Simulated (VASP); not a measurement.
# La3Ga2Ni12 (a cell with a defect) in VASP: single point with PBEsol

Aim: the single point of La3Ga2Ni12 (a cell with a defect) with PBEsol.

Program: VASP 6.6.1. These are calculated values, not measurements. Logs are shortened: lines on timing, memory, paths and dates and some standing lists are left out, and cuts for length are marked.

### Step 1. The cell of the first run

The cell holds a defect, 17 atoms: a = 6.383 Å, b = 6.383 Å, c = 6.383 Å, α = 87.74°, β = 87.74°, γ = 87.74°.

### Step 2. Single point, PBEsol

Contents of INCAR:

```
SYSTEM = La3Ga2Ni12
PREC     = Accurate       ! precision mode
ENCUT    = 520            ! plane-wave cutoff, eV
EDIFF    = 1E-6           ! SCF threshold, eV
ISMEAR   = 0              ! smearing method
SIGMA    = 0.05           ! smearing width, eV
LREAL    = Auto         
LASPH    = .True.         ! aspherical terms in the spheres
NELM     = 60             ! most SCF steps
ALGO     = Normal         ! electronic algorithm
ISIF     = 2              ! what is computed and relaxed
LWAVE    = .False.        ! write WAVECAR
LCHARG   = .False.        ! write CHGCAR
GGA      = PS             ! functional
NBANDS   = 104            ! bands
```

Contents of KPOINTS:

```
Automatic mesh
0
Gamma
  3 3 3
  0 0 0
```

Contents of POSCAR:

```
La3Ga2Ni12
1.0
   -2.5540260248     -4.4237028388      3.8275101347
    5.1080520496      0.0000000000      3.8275101347
   -2.5540260248      4.4237028388      3.8275101347
Ga La Ni
2 3 12
Direct
    0.9971917718      0.3305251051      0.6638584384
    0.3361415616      0.6694748949      0.0028082282
    0.6666666667      0.7075750908      0.6257582426
    0.9590915759      0.0000000000      0.0409084241
    0.3742417574      0.2924249092      0.3333333333
    0.6666666667      0.3516556819      0.9816776514
    1.0183223486      0.6483443181      0.3333333333
    0.3150109847      0.0000000000      0.6849890153
    0.6721892764      0.6667972660      0.1654451593
   -0.0001305994      0.9944773903      0.5012215074
    0.3339485974      0.3327180692      0.8333333333
    0.8345548407      0.3332027340      0.3278107236
    0.1666666667      0.6672819308      0.6660514026
    0.4987784926      0.0055226097      1.0001305994
    0.9993847359      0.5000000000      0.0006152641
    0.3334639327      0.8321118260      0.3388559431
    0.6611440569      0.1678881740      0.6665360673
```

Potentials or basis: VASP PAW PBE potentials, release 64 (Ga_d, La, Ni).

The run is started by

```
$ cat potpaw_PBE.64/Ga_d/POTCAR potpaw_PBE.64/La/POTCAR potpaw_PBE.64/Ni/POTCAR > POTCAR
$ mpirun -np 1 vasp_std > vasp.out
```

OUTCAR:

```text
SYSTEM = La3Ga2Ni12
   PREC = Accurate
   ENCUT = 520
   EDIFF = 1E-6
   ISMEAR = 0
   LREAL = Auto
   LASPH = .True.
   NELM = 60
   ISIF = 2
   GGA = PS

 ion  position               nearest neighbor table
   1  0.997  0.331  0.664-  10 2.42  12 2.42  17 2.42  11 2.44  15 2.44  13 2.44   8 2.87   6 2.87
                             7 2.87   5 3.15   3 3.15   4 3.15
   2  0.336  0.669  0.003-  14 2.42   9 2.42  16 2.42  13 2.44  15 2.44  11 2.44   8 2.87   7 2.87
                             6 2.87   3 3.15   5 3.15   4 3.15
   3  0.667  0.708  0.626-   7 2.89   8 2.89  10 2.93  16 2.93  17 2.96   9 2.96   2 3.15   1 3.15
                             6 3.15  13 3.21  13 3.21  14 3.24  12 3.24
   4  0.959  0.000  0.041-   7 2.89   6 2.89   9 2.93  12 2.93  10 2.96  14 2.96   1 3.15   2 3.15
                             8 3.15  15 3.21  15 3.21  17 3.24  16 3.24
   5  0.374  0.292  0.333-   6 2.89   8 2.89  14 2.93  17 2.93  16 2.96  12 2.96   1 3.15   2 3.15
                             7 3.15  11 3.21  11 3.21  10 3.24   9 3.24
   6  0.667  0.352  0.982-  15 2.37  11 2.37   9 2.37  17 2.37  12 2.49  14 2.49   1 2.87   2 2.87
                             4 2.89   5 2.89   3 3.15
   7  0.018  0.648  0.333-  15 2.37  13 2.37  12 2.37  16 2.37   9 2.49  10 2.49   2 2.87   1 2.87
                             4 2.89   3 2.89   5 3.15
   8  0.315  0.000  0.685-  11 2.37  13 2.37  10 2.37  14 2.37  16 2.49  17 2.49   2 2.87   1 2.87
                             3 2.89   5 2.89   4 3.15
   9  0.672  0.667  0.165-   6 2.37   2 2.42   7 2.49  15 2.52  12 2.53  14 2.60  16 2.60   4 2.93
                             3 2.96   5 3.24
  10  1.000  0.994  0.501-   8 2.37   1 2.42   7 2.49  13 2.52  16 2.53  17 2.60  12 2.60   3 2.93
                             4 2.96   5 3.24
  11  0.334  0.333  0.833-   8 2.37   6 2.37   1 2.44   2 2.44  17 2.52  14 2.52  15 2.56  13 2.56
                             5 3.21   5 3.21
  12  0.835  0.333  0.328-   7 2.37   1 2.42   6 2.49  15 2.52   9 2.53  10 2.60  17 2.60   4 2.93
                             5 2.96   3 3.24
  13  0.167  0.667  0.666-   8 2.37   7 2.37   2 2.44   1 2.44  16 2.52  10 2.52  15 2.56  11 2.56
                             3 3.21   3 3.21
  14  0.499  0.006  0.000-   8 2.37   2 2.42   6 2.49  11 2.52  17 2.53  16 2.60   9 2.60   5 2.93
                             4 2.96   3 3.24
  15  0.999  0.500  0.001-   6 2.37   7 2.37   1 2.44   2 2.44   9 2.52  12 2.52  11 2.56  13 2.56
                             4 3.21   4 3.21
  16  0.333  0.832  0.339-   7 2.37   2 2.42   8 2.49  13 2.52  10 2.53  14 2.60   9 2.60   3 2.93
                             5 2.96   4 3.24
  17  0.661  0.168  0.667-   6 2.37   1 2.42   8 2.49  11 2.52  14 2.53  10 2.60  12 2.60   5 2.93
                             3 2.96   4 3.24

  LATTYP: Found a trigonal (rhomboedric) cell.
 ALAT       =     6.3829483448
 COS(alpha) =     0.0393631829

  Lattice vectors:

 A1 = (  -2.5540260248,  -4.4237028388,   3.8275101347)
 A2 = (   5.1080520496,   0.0000000000,   3.8275101347)
 A3 = (  -2.5540260248,   4.4237028388,   3.8275101347)

Analysis of symmetry for initial positions (statically):
=====================================================================
 Subroutine PRICEL returns:
 Original cell was already a primitive cell.

 Routine SETGRP: Setting up the symmetry group for a
 trigonal (rhombohedral) supercell.

 Subroutine GETGRP returns: Found  6 space group operations
 (whereof  2 operations were pure point group operations)
 out of a pool of 12 trial point group operations.

The static configuration has the point symmetry C_2 .
 The point group associated with its full space group is D_3 .

Analysis of symmetry for dynamics (positions and initial velocities):
=====================================================================
 Subroutine PRICEL returns:
 Original cell was already a primitive cell.

 Routine SETGRP: Setting up the symmetry group for a
 trigonal (rhombohedral) supercell.

 Subroutine GETGRP returns: Found  6 space group operations
 (whereof  2 operations were pure point group operations)
 out of a pool of 12 trial point group operations.

The dynamic configuration has the point symmetry C_2 .
 The point group associated with its full space group is D_3 .

 Subroutine INISYM returns: Found  6 space group operations
 (whereof  2 operations are pure point group operations),
 and found     1 'primitive' translations

----------------------------------------------------------------------------------------

                                     Primitive cell

  volume of cell :     259.4650

  direct lattice vectors                    reciprocal lattice vectors
    -2.554026025 -4.423702839  3.827510135    -0.065256448 -0.113027484  0.087088818
[... 46 lines left out ...]

 KPOINTS: Automatic mesh

Automatic generation of k-mesh.
 Grid dimensions read from file:
 generate k-points for:    3    3    3

 Generating k-lattice:

  Cartesian coordinates                     Fractional coordinates (reciprocal lattice)
    -0.021752149 -0.037675828  0.029029606     0.333333333  0.000000000  0.000000000
     0.043504299  0.000000000  0.029029606     0.000000000  0.333333333  0.000000000
    -0.021752149  0.037675828  0.029029606     0.000000000  0.000000000  0.333333333

  Length of vectors
     0.052300497  0.052300497  0.052300497

  Shift w.r.t. Gamma in fractional coordinates (k-lattice)
     0.000000000  0.000000000  0.000000000

 Subroutine IBZKPT returns following result:
 ===========================================

 Found      6 irreducible k-points:

 Following reciprocal coordinates:
            Coordinates               Weight
  0.000000  0.000000  0.000000      1.000000
  0.333333 -0.000000  0.000000      6.000000
  0.333333  0.333333 -0.000000      6.000000
 -0.333333  0.333333 -0.000000      6.000000
  0.333333  0.333333  0.333333      2.000000
 -0.333333  0.333333  0.333333      6.000000
   k-points           NKPTS =      6   k-points in BZ     NKDIM =      6   number of bands    NBANDS=    104
   number of dos      NEDOS =    301   number of ions     NIONS =     17
   total plane-waves  NPLWV = 110592
   dimension x,y,z NGX =    48 NGY =   48 NGZ =   48
   dimension x,y,z NGXF=    96 NGYF=   96 NGZF=   96
   ions per type =               2   3  12
   NGX,Y,Z   is equivalent  to a cutoff of  12.50, 12.50, 12.50 a.u.
   NGXF,Y,Z  is equivalent  to a cutoff of  25.00, 25.00, 25.00 a.u.
 SYSTEM =  La3Ga2Ni12
   PREC   = accura    normal or accurate (medium, high low for compatibility)
   ISTART =      0    job   : 0-new  1-cont  2-samecut
   ICHARG =      2    charge: 1-file 2-atom 10-const
   ISPIN  =      1    spin polarized calculation?
   LNONCOLLINEAR =      F non collinear calculations
   LSORBIT =      F    spin-orbit coupling
   LASPH  =      T    aspherical Exc in radial PAW
   ENCUT  =  520.0 eV  38.22 Ry    6.18 a.u.  11.87 11.87 11.87*2*pi/ulx,y,z
   NELM   =     60;   NELMIN=  2; NELMDL= -5     # of ELM steps
   EDIFF  = 0.1E-05   stopping-criterion for ELM
   LREAL  =      T    real-space projection
   EDIFFG = 0.1E-04   stopping-criterion for IOM
   NSW    =      0    number of steps for IOM
[... 5 lines left out ...]
   TEBEG  =    0.0;   TEEND  =   0.0 temperature during run
   PSTRESS=    0.0 pullay stress
   NELECT =     179.0000    total number of electrons
   NUPDOWN=      -1.0000    fix difference up-down
   EMIN   =  10.00;   EMAX   =-10.00  energy-range for DOS
   EFERMI =   0.00;   METHOD = LEGACY
   ISMEAR =     0;   SIGMA  =   0.05  broadening in eV -4-tet -1-fermi 0-gaus
   EFERMI_NEDOS =   21; number of points for ismear=-14 and -15
   IALGO  =     38    algorithm
   IMIX   =      4    mixing-type and parameters
     AMIX     =   0.40;   BMIX     =  1.00
     AMIX_MAG =   1.60;   BMIX_MAG =  1.00
  volume/ion in A,a.u.               =      15.26       103.00
  Fermi-wavevector in a.u.,A,eV,Ry     =   1.446548  2.733580 28.470211  2.092501
  Thomas-Fermi vector in A             =   2.564604
   LORBIT       =      0    0 simple, 1 ext, 2 COOP (PROOUT), +10 PAW based schemes
   GGA     = PS    functional components
   LHFCALC =     F    Hartree Fock is set to
   AEXX    =    0.0000 exact exchange contribution
   IVDW    =     0    specifies the selected vdW correction
   LEPSILON=     F    determine dielectric tensor
   LRPA    =     F    only Hartree local field effects (RPA)
 non-spin polarized calculation
 Gauss-broadening in eV      SIGMA  =   0.05
  energy-cutoff  :      520.00
  volume of cell :      259.47
 maximum number of plane-waves:      6998
   NGX = 23   NGY = 23   NGZ = 23

 number of electron     178.9999888 magnetization

 Free energy of the ion-electron system (eV)
  ---------------------------------------------------
  ext. energy  EPLUGINS =         0.00000000
  ---------------------------------------------------
  free energy    TOTEN  =      -102.09611135 eV

  energy without entropy =     -102.07361463  energy(sigma->0) =     -102.08486299

 E-fermi :   8.5383     XC(G=0): -12.0556

 val. band max:        8.5258051102   @ k =  -0.3333   0.3333  -0.0000
 cond. band min:       8.5508880236   @ k =   0.0000   0.0000   0.0000
 fundamental gap:      0.0250829134
 Fermi energy:         8.5383169827

 k-point     1 :       0.0000    0.0000    0.0000
  band No.  band energies     occupation
      1     -23.3540      2.00000
      2     -23.3093      2.00000
      3     -23.3093      2.00000
      4      -7.3840      2.00000
      5      -7.3840      2.00000
      6      -7.3358      2.00000
[... 613 lines left out ...]
    100      10.4128      0.00000
    101      10.6375      0.00000
 [bands above 101 left out]

------------------------ aborting loop because EDIFF is reached ----------------------------------------

  FORCE on cell =-STRESS in cart. coord.  units (eV):
  Direction    XX          YY          ZZ          XY          YZ          ZX
  --------------------------------------------------------------------------------------
  -------------------------------------------------------------------------------------
  Total      -10.1503692    -10.1503692     -1.1438258      0.0000000      0.0000000      0.0000000
  in kB      -62.6777734    -62.6777734     -7.0630391      0.0000000      0.0000000      0.0000000
  external PRESSURE =     -44.1395286 kB  Pullay stress =       0.0000000 kB

 VOLUME and BASIS-vectors are now :
 -----------------------------------------------------------------------------
  energy-cutoff  :      520.00
  volume of cell :      259.47
      direct lattice vectors                 reciprocal lattice vectors
    -2.554026025 -4.423702839  3.827510135    -0.065256448 -0.113027484  0.087088818
     5.108052050  0.000000000  3.827510135     0.130512896  0.000000000  0.087088818
    -2.554026025  4.423702839  3.827510135    -0.065256448  0.113027484  0.087088818

 POSITION                                       TOTAL-FORCE (eV/Angst)
 -----------------------------------------------------------------------------------
     -2.55403     -1.47457      7.62277         0.000000     -0.000000     -0.000066
      2.55403     -1.47457      3.85976         0.000000     -0.000000      0.000066
      0.31344     -0.18097      7.65502         0.005389     -0.003111     -0.000000
     -2.55403     -4.06177      3.82751         0.000000      0.006222     -0.000000
     -0.31344     -0.18097      3.82751        -0.005389     -0.003111     -0.000000
     -2.41364      1.39351      7.65502         0.010253     -0.005919     -0.000000
[... 9 lines left out ...]
      2.53335      0.02385      5.75823         0.002071      0.004274      0.006819
     -2.53335      0.02385      5.72430        -0.002071      0.004274     -0.006819
 -----------------------------------------------------------------------------------
    total drift:                                0.000001     -0.000001      0.000000

  FREE ENERGIE OF THE ION-ELECTRON SYSTEM (eV)
  ---------------------------------------------------
  free  energy   TOTEN  =      -102.0961113527 eV

  energy  without entropy=     -102.0736146336  energy(sigma->0) =     -102.08486299
```

Wall time 6.4 min (1 thread of Intel Xeon Platinum 8488C (Sapphire Rapids), shared host); peak memory 0.38 GiB.

Results:

| Item | Value |
| --- | --- |
| Free energy | -102.0961 eV |
| Pressure | -4.4 GPa |
| Largest force | 0.012 eV/Å |
| Band gap on the k mesh | zero (an odd number of electrons rules out a gap without spin polarisation) |

Forces in eV/Å, atoms in the order of the input:
```
Ga   0.000  0.000  0.000
Ga   0.000  0.000  0.000
La   0.005 -0.003  0.000
La   0.000  0.006  0.000
La  -0.005 -0.003  0.000
Ni   0.010 -0.006  0.000
Ni  -0.010 -0.006  0.000
Ni   0.000  0.012  0.000
Ni  -0.005  0.000  0.007
Ni  -0.003 -0.004 -0.007
Ni  -0.001  0.000  0.000
Ni   0.005  0.000 -0.007
Ni   0.001  0.000  0.000
Ni   0.003 -0.004  0.007
Ni   0.000  0.001  0.000
Ni   0.002  0.004  0.007
Ni  -0.002  0.004 -0.007
```

Caveat: the PAW data sets were made with another functional, which shifts forces and pressure a little; spin-orbit coupling is left out, which moves the levels of the heavy elements. Spin polarisation is off, so any magnetic state and its effect on volume and gap are missing.

The gap in the log of VASP goes by the Fermi energy; the results here count the filled bands.